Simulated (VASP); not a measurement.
# Cs4Li3S4O16 (a cell with a defect) in VASP: further runs

Runs on Cs4Li3S4O16 (a cell with a defect). Level: LDA. Tasks: single point.

Program: VASP 6.6.1. These are calculated values, not measurements. Logs are shortened: lines on timing, memory, paths and dates and some standing lists are left out, and cuts for length are marked.

### Step 1. The cell of the first run

The cell holds a defect, 27 atoms: a = 5.554 Å, b = 9.252 Å, c = 11.057 Å, α = 90.00°, β = 119.89°, γ = 90.00°.

### Step 2. Single point, LDA

File INCAR:

```
SYSTEM = Cs4Li3S4O16
PREC = Accurate
ENCUT = 520
EDIFF = 1E-6
ISMEAR = -1
SIGMA = 0.05
LREAL = Auto
LASPH = .True.
NELM = 100
ALGO = Normal
ISIF = 2
LWAVE = .False.
LCHARG = .False.
NBANDS = 102
NELECT = 166.0
```

File KPOINTS:

```
regular mesh
0
Gamma
  2 1 1
  0 0 0
```

File POSCAR:

```
Cs4Li3S4O16
1.0
    5.5536490000      0.0000000000      0.0000000000
    0.0000000000      9.2517030000      0.0000000000
   -5.5105870000      0.0000000000      9.5860930000
Cs Li S O
4 3 4 16
Direct
    0.9831293111      0.5055825938      0.2593653118
    0.0116644737      0.0030048522      0.2662294221
    0.0203085270      0.5147917092      0.7526215320
    0.9662351309      0.9706861537      0.6895509985
    0.3150215337      0.7891952433      0.0571661468
    0.5789504369      0.2900871331      0.3918071732
    0.6587876999      0.1674718698      0.9137820799
    0.5910383943      0.7047243086      0.3884377087
    0.2832231165      0.1880086293      0.0764023466
    0.2347589165      0.2661131686      0.5675200522
    0.6739612219      0.7992366378      0.9219605944
    0.3535543335      0.7822884068      0.3818135292
    0.5204976842      0.2107828148      0.0519293940
    0.4001503175      0.2173978131      0.5051901750
    0.4829109936      0.7114690128      0.9455468458
    0.5758867121      0.9582343921      0.9141263286
    0.2093543376      0.4281914368      0.5626588434
    0.2674007028      0.0329669035      0.0937921216
    0.5918713365      0.5484395684      0.3948845479
    0.9681981378      0.7677721604      0.0475689105
   -0.0492709485      0.2162628870      0.4825740789
    0.0185921310      0.2561366270      0.9501263966
    0.8204609711      0.7528235612      0.5243637841
    0.6834292799      0.7399286380      0.8056358310
    0.3657294442      0.2089993594      0.7109465765
    0.3553056469      0.2583416264      0.2115460386
    0.6332152800      0.7612760591      0.2750442751
```

Potentials or basis: VASP PAW LDA potentials, release 64 (Cs_sv, Li_sv, S, O).

Started as:

```
cat potpaw_LDA.64/Cs_sv/POTCAR potpaw_LDA.64/Li_sv/POTCAR potpaw_LDA.64/S/POTCAR potpaw_LDA.64/O/POTCAR > POTCAR
mpirun -np 1 vasp_std > vasp.out
```

OUTCAR:

```text
SYSTEM = Cs4Li3S4O16
   PREC = Accurate
   ENCUT = 520
   EDIFF = 1E-6
   ISMEAR = -1
   LREAL = Auto
   LASPH = .True.
   NELM = 100
   ISIF = 2
   NELECT = 166.0

 ion  position               nearest neighbor table
   1  0.983  0.506  0.259-
   2  0.012  0.003  0.266-
   3  0.020  0.515  0.753-
   4  0.966  0.971  0.690-  23 2.57
   5  0.315  0.789  0.057-  20 1.89  15 2.01  27 2.18
   6  0.579  0.290  0.392-  26 1.77  21 1.92  14 2.06
   7  0.659  0.167  0.914-  16 1.99  22 2.01  25 2.05  13 2.06
   8  0.591  0.705  0.388-  19 1.45  12 1.47  23 1.47  27 1.48
   9  0.283  0.188  0.076-  18 1.46  13 1.49  26 1.49  22 1.57
  10  0.235  0.266  0.568-  21 1.45  14 1.47  25 1.47  17 1.50
  11  0.674  0.799  0.922-  24 1.42  15 1.46  16 1.56  20 1.56
  12  0.354  0.782  0.382-   8 1.47
  13  0.520  0.211  0.052-   9 1.49   7 2.06
  14  0.400  0.217  0.505-  10 1.47   6 2.06
  15  0.483  0.711  0.946-  11 1.46   5 2.01
  16  0.576  0.958  0.914-  11 1.56   7 1.99
  17  0.209  0.428  0.563-  10 1.50
  18  0.267  0.033  0.094-   9 1.46
  19  0.592  0.548  0.395-   8 1.45
  20  0.968  0.768  0.048-  11 1.56   5 1.89
  21  0.951  0.216  0.483-  10 1.45   6 1.92
  22  0.019  0.256  0.950-   9 1.57   7 2.01
  23  0.820  0.753  0.524-   8 1.47   4 2.57
  24  0.683  0.740  0.806-  11 1.42
  25  0.366  0.209  0.711-  10 1.47   7 2.05
  26  0.355  0.258  0.212-   9 1.49   6 1.77
  27  0.633  0.761  0.275-   8 1.48   5 2.18

  LATTYP: Found a simple monoclinic cell.
 ALAT       =     5.5536490000
 B/A-ratio  =     1.6658782361
 C/A-ratio  =     1.7261065148
 COS(beta)  =    -0.0044920872

  Lattice vectors:

 A1 = (   5.5536490000,   0.0000000000,   0.0000000000)
 A2 = (   0.0000000000,  -9.2517030000,   0.0000000000)
 A3 = (  -0.0430620000,   0.0000000000,  -9.5860930000)

Analysis of symmetry for initial positions (statically):
=====================================================================
 Subroutine PRICEL returns:
 Original cell was already a primitive cell.

 Routine SETGRP: Setting up the symmetry group for a
 simple monoclinic supercell.

 Subroutine GETGRP returns: Found  1 space group operations
 (whereof  1 operations were pure point group operations)
 out of a pool of  4 trial point group operations.

The static configuration has the point symmetry C_1 .

Analysis of symmetry for dynamics (positions and initial velocities):
=====================================================================
 Subroutine PRICEL returns:
 Original cell was already a primitive cell.
[... 147 lines left out ...]
   NUPDOWN=      -1.0000    fix difference up-down
   EMIN   =  10.00;   EMAX   =-10.00  energy-range for DOS
   EFERMI =   0.00;   METHOD = LEGACY
   ISMEAR =    -1;   SIGMA  =   0.05  broadening in eV -4-tet -1-fermi 0-gaus
   EFERMI_NEDOS =   21; number of points for ismear=-14 and -15
   IALGO  =     38    algorithm
   IMIX   =      4    mixing-type and parameters
     AMIX     =   0.40;   BMIX     =  1.00
     AMIX_MAG =   1.60;   BMIX_MAG =  1.00
  volume/ion in A,a.u.               =      18.24       123.10
  Fermi-wavevector in a.u.,A,eV,Ry     =   1.139279  2.152926 17.659787  1.297958
  Thomas-Fermi vector in A             =   2.275983
   LORBIT       =      0    0 simple, 1 ext, 2 COOP (PROOUT), +10 PAW based schemes
   GGA     = CA    functional components
   LHFCALC =     F    Hartree Fock is set to
   AEXX    =    0.0000 exact exchange contribution
   IVDW    =     0    specifies the selected vdW correction
   LEPSILON=     F    determine dielectric tensor
   LRPA    =     F    only Hartree local field effects (RPA)
 non-spin polarized calculation
  energy-cutoff  :      520.00
  volume of cell :      492.54
 maximum number of plane-waves:     13284
 NGX is ok and might be reduce to    42
   NGX = 21   NGY = 35   NGZ = 41

 number of electron     166.0000028 magnetization

 Free energy of the ion-electron system (eV)
  ---------------------------------------------------
  ext. energy  EPLUGINS =         0.00000000
  ---------------------------------------------------
  free energy    TOTEN  =      -168.51501466 eV

  energy without entropy =     -168.51501466  energy(sigma->0) =     -168.51501466

 E-fermi :   1.4210     XC(G=0):  -8.6861

 val. band max:        0.1356715827   @ k =   0.5000   0.0000   0.0000
 cond. band min:       4.1329412526   @ k =   0.0000   0.0000   0.0000
 fundamental gap:      3.9972696699
 Fermi energy:         1.4209724896

 k-point     1 :       0.0000    0.0000    0.0000
  band No.  band energies     occupation
      1     -42.8293      2.00000
      2     -42.7995      2.00000
      3     -42.6637      2.00000
      4     -23.4439      2.00000
      5     -23.2257      2.00000
      6     -23.1525      2.00000
[... 87 lines left out ...]
     94       6.9275      0.00000
     95       6.9540      0.00000

 k-point     2 :       0.5000    0.0000    0.0000
  band No.  band energies     occupation
      1     -42.8293      2.00000
      2     -42.7995      2.00000
      3     -42.6636      2.00000
      4     -23.4389      2.00000
      5     -23.2211      2.00000
      6     -23.1499      2.00000
[... 87 lines left out ...]
     94       6.7365      0.00000
     95       7.1324      0.00000
 [bands above 95 left out]

------------------------ aborting loop because EDIFF is reached ----------------------------------------

  FORCE on cell =-STRESS in cart. coord.  units (eV):
  Direction    XX          YY          ZZ          XY          YZ          ZX
  --------------------------------------------------------------------------------------
  -------------------------------------------------------------------------------------
  Total        2.2842193     -4.7949654     -1.5759784      7.4849682      6.6938878     -2.6853470
  in kB        7.4303049    -15.5974753     -5.1264780     24.3477478     21.7744535     -8.7351276
  external PRESSURE =      -4.4312162 kB  Pullay stress =       0.0000000 kB

 VOLUME and BASIS-vectors are now :
 -----------------------------------------------------------------------------
  energy-cutoff  :      520.00
  volume of cell :      492.54
      direct lattice vectors                 reciprocal lattice vectors
     5.553649000  0.000000000  0.000000000     0.180061794  0.000000000  0.103508925
     0.000000000  9.251703000  0.000000000     0.000000000  0.108088208  0.000000000
    -5.510587000  0.000000000  9.586093000     0.000000000  0.000000000  0.104317786

 POSITION                                       TOTAL-FORCE (eV/Angst)
 -----------------------------------------------------------------------------------
      4.03070      4.67750      2.48630        -0.235190      0.174175     -0.081557
     -1.40230      0.02780      2.55210        -0.546124      0.136674     -0.133864
     -4.03460      4.76270      7.21470        -0.135464      0.019714     -0.198817
      1.56630      8.98050      6.61010        -0.280174      0.614302      0.448233
      1.43450      7.30140      0.54800         0.043050      0.334274      0.578308
      1.05620      2.68380      3.75590        -0.045048      0.149260      0.685877
[... 19 lines left out ...]
      0.80750      2.39010      2.02790        -0.668263      0.240244     -1.037690
      2.00100      7.04310      2.63660         0.167506     -0.777475     -0.885968
 -----------------------------------------------------------------------------------
    total drift:                                0.004475     -0.010679      0.007868

  FREE ENERGIE OF THE ION-ELECTRON SYSTEM (eV)
  ---------------------------------------------------
  free  energy   TOTEN  =      -168.5150146569 eV

  energy  without entropy=     -168.5150146569  energy(sigma->0) =     -168.51501466
```

Run time: 6.1 min. Hardware: 1 thread of Intel Xeon 8259CL, shared host; peak memory 0.44 GiB.

What came out:

```yaml
Free_energy: -168.5150 eV
Largest_force: 3.784 eV/Å
```

Forces on the atoms (eV/Å):
```
Cs  -0.235  0.174 -0.082
Cs  -0.546  0.137 -0.134
Cs  -0.135  0.020 -0.199
Cs  -0.280  0.614  0.448
Li   0.043  0.334  0.578
Li  -0.045  0.149  0.686
Li  -0.319 -0.052 -0.174
S    0.321  3.169  2.042
S    1.463  1.069 -1.373
S    0.740  2.839  0.466
S    0.742  0.809  3.344
O   -0.724 -1.532 -0.880
O   -0.140  0.683 -0.323
O    0.858 -0.025 -0.521
O   -1.999 -0.226  0.503
O    1.785 -2.520 -0.004
O    0.751 -1.457  0.625
O   -0.830 -0.418 -0.640
O   -0.578 -1.715 -1.063
O   -1.381  1.256 -1.270
O   -1.473 -1.408 -0.721
O    0.663 -1.575  2.641
O    1.261 -0.517  0.192
O    0.893  0.641 -2.343
O   -0.335  0.088  0.122
O   -0.668  0.240 -1.038
O    0.168 -0.777 -0.886
```

Caveat: the k points lie up to 0.68 Å⁻¹ apart; the cell carries a net charge on a neutralising background, which shifts energy and pressure; the cell is charged against a uniform background, so pressure and absolute levels hang on convention; the cutoff is under 1.25 times the usual one of these potentials, so pressure, stress and relaxed cells hold a basis-set (Pulay) error; the atoms stand as in a frame of molecular dynamics; spin-orbit coupling is left out, which moves the levels of the heavy elements.

### Step 3. Single point, LDA

File INCAR:

```
PREC     = Accurate       # precision mode
ENCUT    = 520            # plane-wave cutoff, eV
EDIFF    = 1E-6           # SCF threshold, eV
ISMEAR   = -1             # smearing method
SIGMA    = 0.05           # smearing width, eV
LREAL    = Auto         
LASPH    = True           # aspherical terms in the spheres
NELM     = 60             # most SCF steps
ALGO     = Normal         # electronic algorithm
ISIF     = 2              # what is computed and relaxed
LWAVE    = False          # write WAVECAR
LCHARG   = False          # write CHGCAR
NBANDS   = 102            # bands
NELECT   = 166.0
```

File KPOINTS:

```
Automatic mesh
0
Gamma
  2 1 1
```

File POSCAR:

```
Cs4Li3S4O16
1.0
    5.5536490000      0.0000000000      0.0000000000
    0.0000000000      9.2517030000      0.0000000000
   -5.5105870000      0.0000000000      9.5860930000
Cs Li S O
4 3 4 16
Direct
    0.9831050681      0.5024480358      0.2644038609
   -0.0308030413      0.0080525715      0.2677628936
    0.0232666473      0.5157969295      0.7643677148
    0.9768645761      0.9685784336      0.6826973200
    0.3198451486      0.8557019178      0.0916431752
    0.6144578061      0.2924218384      0.4055979845
    0.6623791884      0.1709955454      0.9008153791
    0.5885264442      0.6968879135      0.3781937021
    0.3020535900      0.2144686227      0.0761624157
    0.2139602195      0.2667400802      0.5524565639
    0.7115845483      0.8000040641      0.9242555857
    0.3280941645      0.7492242239      0.3584046180
    0.5340322838      0.2349189117      0.0491649726
    0.3975293957      0.2056161984      0.5056700368
    0.4911348462      0.7259636415      0.9420939271
    0.6595459333      0.9554997604      0.9236922696
    0.1904216515      0.4221276883      0.5312383262
    0.2794030993      0.0578271914      0.0728972690
    0.5654842874      0.5289512644      0.3574031673
    1.0124774614      0.7760409084      0.0392234876
   -0.0714090073      0.2065998011      0.4663422314
    0.0546682963      0.2827479438      0.9752878467
    0.8246602656      0.7473110626      0.5163104510
    0.6841309305      0.7420687845      0.7903011164
    0.3101442329      0.2274824430      0.7026533125
    0.3597421954      0.2717877995      0.2175234478
    0.6236261331      0.7509212088      0.2607527384
```

Potentials or basis: VASP PAW LDA potentials, release 64 (Cs_sv, Li_sv, S, O).

Started as:

```
cat potpaw_LDA.64/Cs_sv/POTCAR potpaw_LDA.64/Li_sv/POTCAR potpaw_LDA.64/S/POTCAR potpaw_LDA.64/O/POTCAR > POTCAR
mpirun -np 1 vasp_std > vasp.out
```

Wall time 6.1 min (1 thread of Intel Xeon 8259CL, shared host); peak memory 0.44 GiB.

It converged, with:

```
Free energy   : -168.4958 eV
Largest force : 4.038 eV/Å
```

Forces on the atoms (eV/Å):
```
Cs  -0.125  0.022 -1.116
Cs   0.194 -0.172 -0.307
Cs   0.155  0.175 -0.066
Cs  -0.214  0.277  0.653
Li   1.076  0.065  0.400
Li  -1.013  0.752 -0.528
Li  -0.359 -0.027  0.215
S    1.384 -2.414 -0.463
S    1.772 -0.570  3.584
S   -0.613  0.371  1.089
S    0.704 -1.842 -0.513
O   -1.386  0.784  0.334
O    0.650  1.425 -0.009
O    0.470 -0.357  0.056
O    1.047  0.362  0.723
O    0.119  1.266 -0.636
O    0.110  0.116  1.111
O   -1.248 -1.651  0.296
O    0.262  2.471  1.490
O   -2.813 -0.671 -1.510
O    0.664 -0.913  0.427
O   -2.060  0.929 -2.720
O   -0.329 -1.360 -1.698
O   -0.334  1.214  1.290
O    0.727  0.173 -0.815
O    0.957 -1.010 -1.629
O    0.205  0.584  0.343
```

Levels at points of the mesh, in eV from the Fermi level:
| k point | band 80 | band 81 | band 82 | band 83 | band 84 | band 85 | band 86 | band 87 |
| --- | --- | --- | --- | --- | --- | --- | --- | --- |
| (0.00, 0.00, 0.00) | -1.56 | -1.42 | -1.38 | -1.32 | 3.04 | 4.27 | 4.43 | 4.64 |
| (0.50, 0.00, 0.00) | -1.55 | -1.47 | -1.38 | -1.30 | 4.34 | 4.65 | 4.70 | 4.91 |

Caveat: the k points lie up to 0.68 Å⁻¹ apart; the cell carries a net charge on a neutralising background, which shifts energy and pressure; the cell is charged against a uniform background, so pressure and absolute levels hang on convention; the cutoff is under 1.25 times the usual one of these potentials, so pressure, stress and relaxed cells hold a basis-set (Pulay) error; the atoms stand as in a frame of molecular dynamics; spin-orbit coupling is left out, which moves the levels of the heavy elements.

### Step 4. Single point, LDA

File INCAR:

```
SYSTEM = Cs4Li3S4O16
PREC     = Accurate       ! precision mode
ENCUT    = 520            ! plane-wave cutoff, eV
EDIFF    = 1E-6           ! SCF threshold, eV
ISMEAR   = -1             ! smearing method
SIGMA    = 0.05           ! smearing width, eV
LREAL    = Auto         
LASPH    = .True.         ! aspherical terms in the spheres
NELM     = 60             ! most SCF steps
ALGO     = Normal         ! electronic algorithm
ISIF     = 2              ! what is computed and relaxed
LWAVE    = .False.        ! write WAVECAR
LCHARG   = .False.        ! write CHGCAR
NBANDS   = 102            ! bands
NELECT   = 166.0
```

File KPOINTS:

```
Automatic mesh
0
Gamma
  2 1 1
  0 0 0
```

File POSCAR:

```
Cs4Li3S4O16
1.0
    5.5536490000      0.0000000000      0.0000000000
    0.0000000000      9.2517030000      0.0000000000
   -5.5105870000      0.0000000000      9.5860930000
Cs Li S O
4 3 4 16
Direct
    0.9908610969      0.4842567903      0.2649254498
   -0.0295771486     -0.0105169827      0.2566947765
    0.0625345832      0.5136567830      0.7694271274
    0.9545038040      0.9811166658      0.6801415342
    0.3225268944      0.8203246473      0.0627158531
    0.6026149593      0.3101807311      0.4186690031
    0.7070630482      0.1442761403      0.8895386264
    0.5901570917      0.7058051907      0.3651018199
    0.3027090245      0.1916512019      0.0725947474
    0.2367055170      0.2686100062      0.5652354927
    0.7109485384      0.8025765635      0.9328513713
    0.3627202180      0.7667128960      0.3771505242
    0.4674735784      0.2775597098      0.0182347490
    0.4188668363      0.2376103081      0.5087369797
    0.5165733555      0.7334217279      0.9692374151
    0.7191250816      0.9655627726      0.9366276751
    0.2032186697      0.4336066560      0.5681981178
    0.3256588762      0.0312807275      0.0581780294
    0.5987708261      0.5489259653      0.3614611292
    0.9692813996      0.7399070204      0.0415289107
   -0.0608035572      0.2279256046      0.4741452018
    0.0111528934      0.2442685417      0.9853649448
    0.8430912646      0.7681612780      0.4850359787
    0.6177446723      0.7796834810      0.7715760738
    0.3466697262      0.2194839156      0.7063461621
    0.3772489543      0.2145442844      0.2200688018
    0.5695654538      0.7615462796      0.2335988186
```

Started as:

```
cat potpaw_LDA.64/Cs_sv/POTCAR potpaw_LDA.64/Li_sv/POTCAR potpaw_LDA.64/S/POTCAR potpaw_LDA.64/O/POTCAR > POTCAR
mpirun -np 1 vasp_std > vasp.out
```

Wall time 6.7 min (1 thread of Intel Xeon 8259CL, shared host); peak memory 0.44 GiB.

It converged, with:

| Item | Value |
| --- | --- |
| Free energy | -167.8305 eV |
| Largest force | 6.775 eV/Å |

Forces in eV/Å, atoms in the order of the input:
```
Cs  -0.063  0.275 -0.373
Cs  -0.031  0.062  0.049
Cs  -0.046  0.213  0.158
Cs  -0.163 -0.260  0.149
Li  -0.050  0.048 -0.048
Li   0.098  0.148 -0.688
Li  -0.918  0.537 -0.251
S    1.100  3.011  0.538
S    0.950  0.370 -1.133
S   -2.071  6.404 -0.774
S    0.020  0.737 -4.383
O   -1.526 -0.746 -0.352
O   -1.688 -1.696  1.721
O    0.279 -1.019 -0.399
O   -1.527  0.919 -1.180
O   -0.603 -1.584  1.062
O    1.270 -2.008  0.125
O    0.037  1.315 -0.388
O   -0.505 -1.509  0.306
O    2.435  0.329 -0.213
O    1.040 -1.991  0.094
O    0.477 -0.303  0.073
O    0.537 -0.884 -0.291
O   -0.395 -0.688  4.142
O    0.283 -1.839  1.488
O    0.713  0.694  0.044
O    0.349 -0.533  0.525
```

Levels at points of the mesh, in eV from the Fermi level:
| k point | band 79 | band 80 | band 81 | band 82 | band 83 | band 84 | band 85 | band 86 | band 87 | band 88 |
| --- | --- | --- | --- | --- | --- | --- | --- | --- | --- | --- |
| (0.00, 0.00, 0.00) | -1.73 | -1.62 | -1.56 | -1.54 | -1.24 | 2.72 | 4.13 | 4.21 | 4.43 | 4.70 |
| (0.50, 0.00, 0.00) | -1.80 | -1.72 | -1.56 | -1.54 | -1.20 | 3.95 | 4.18 | 4.52 | 4.62 | 4.74 |

Caveat: the k points lie up to 0.68 Å⁻¹ apart; the cell carries a net charge on a neutralising background, which shifts energy and pressure; the cell is charged against a uniform background, so pressure and absolute levels hang on convention; the cutoff is under 1.25 times the usual one of these potentials, so pressure, stress and relaxed cells hold a basis-set (Pulay) error; the atoms stand as in a frame of molecular dynamics; spin-orbit coupling is left out, which moves the levels of the heavy elements.
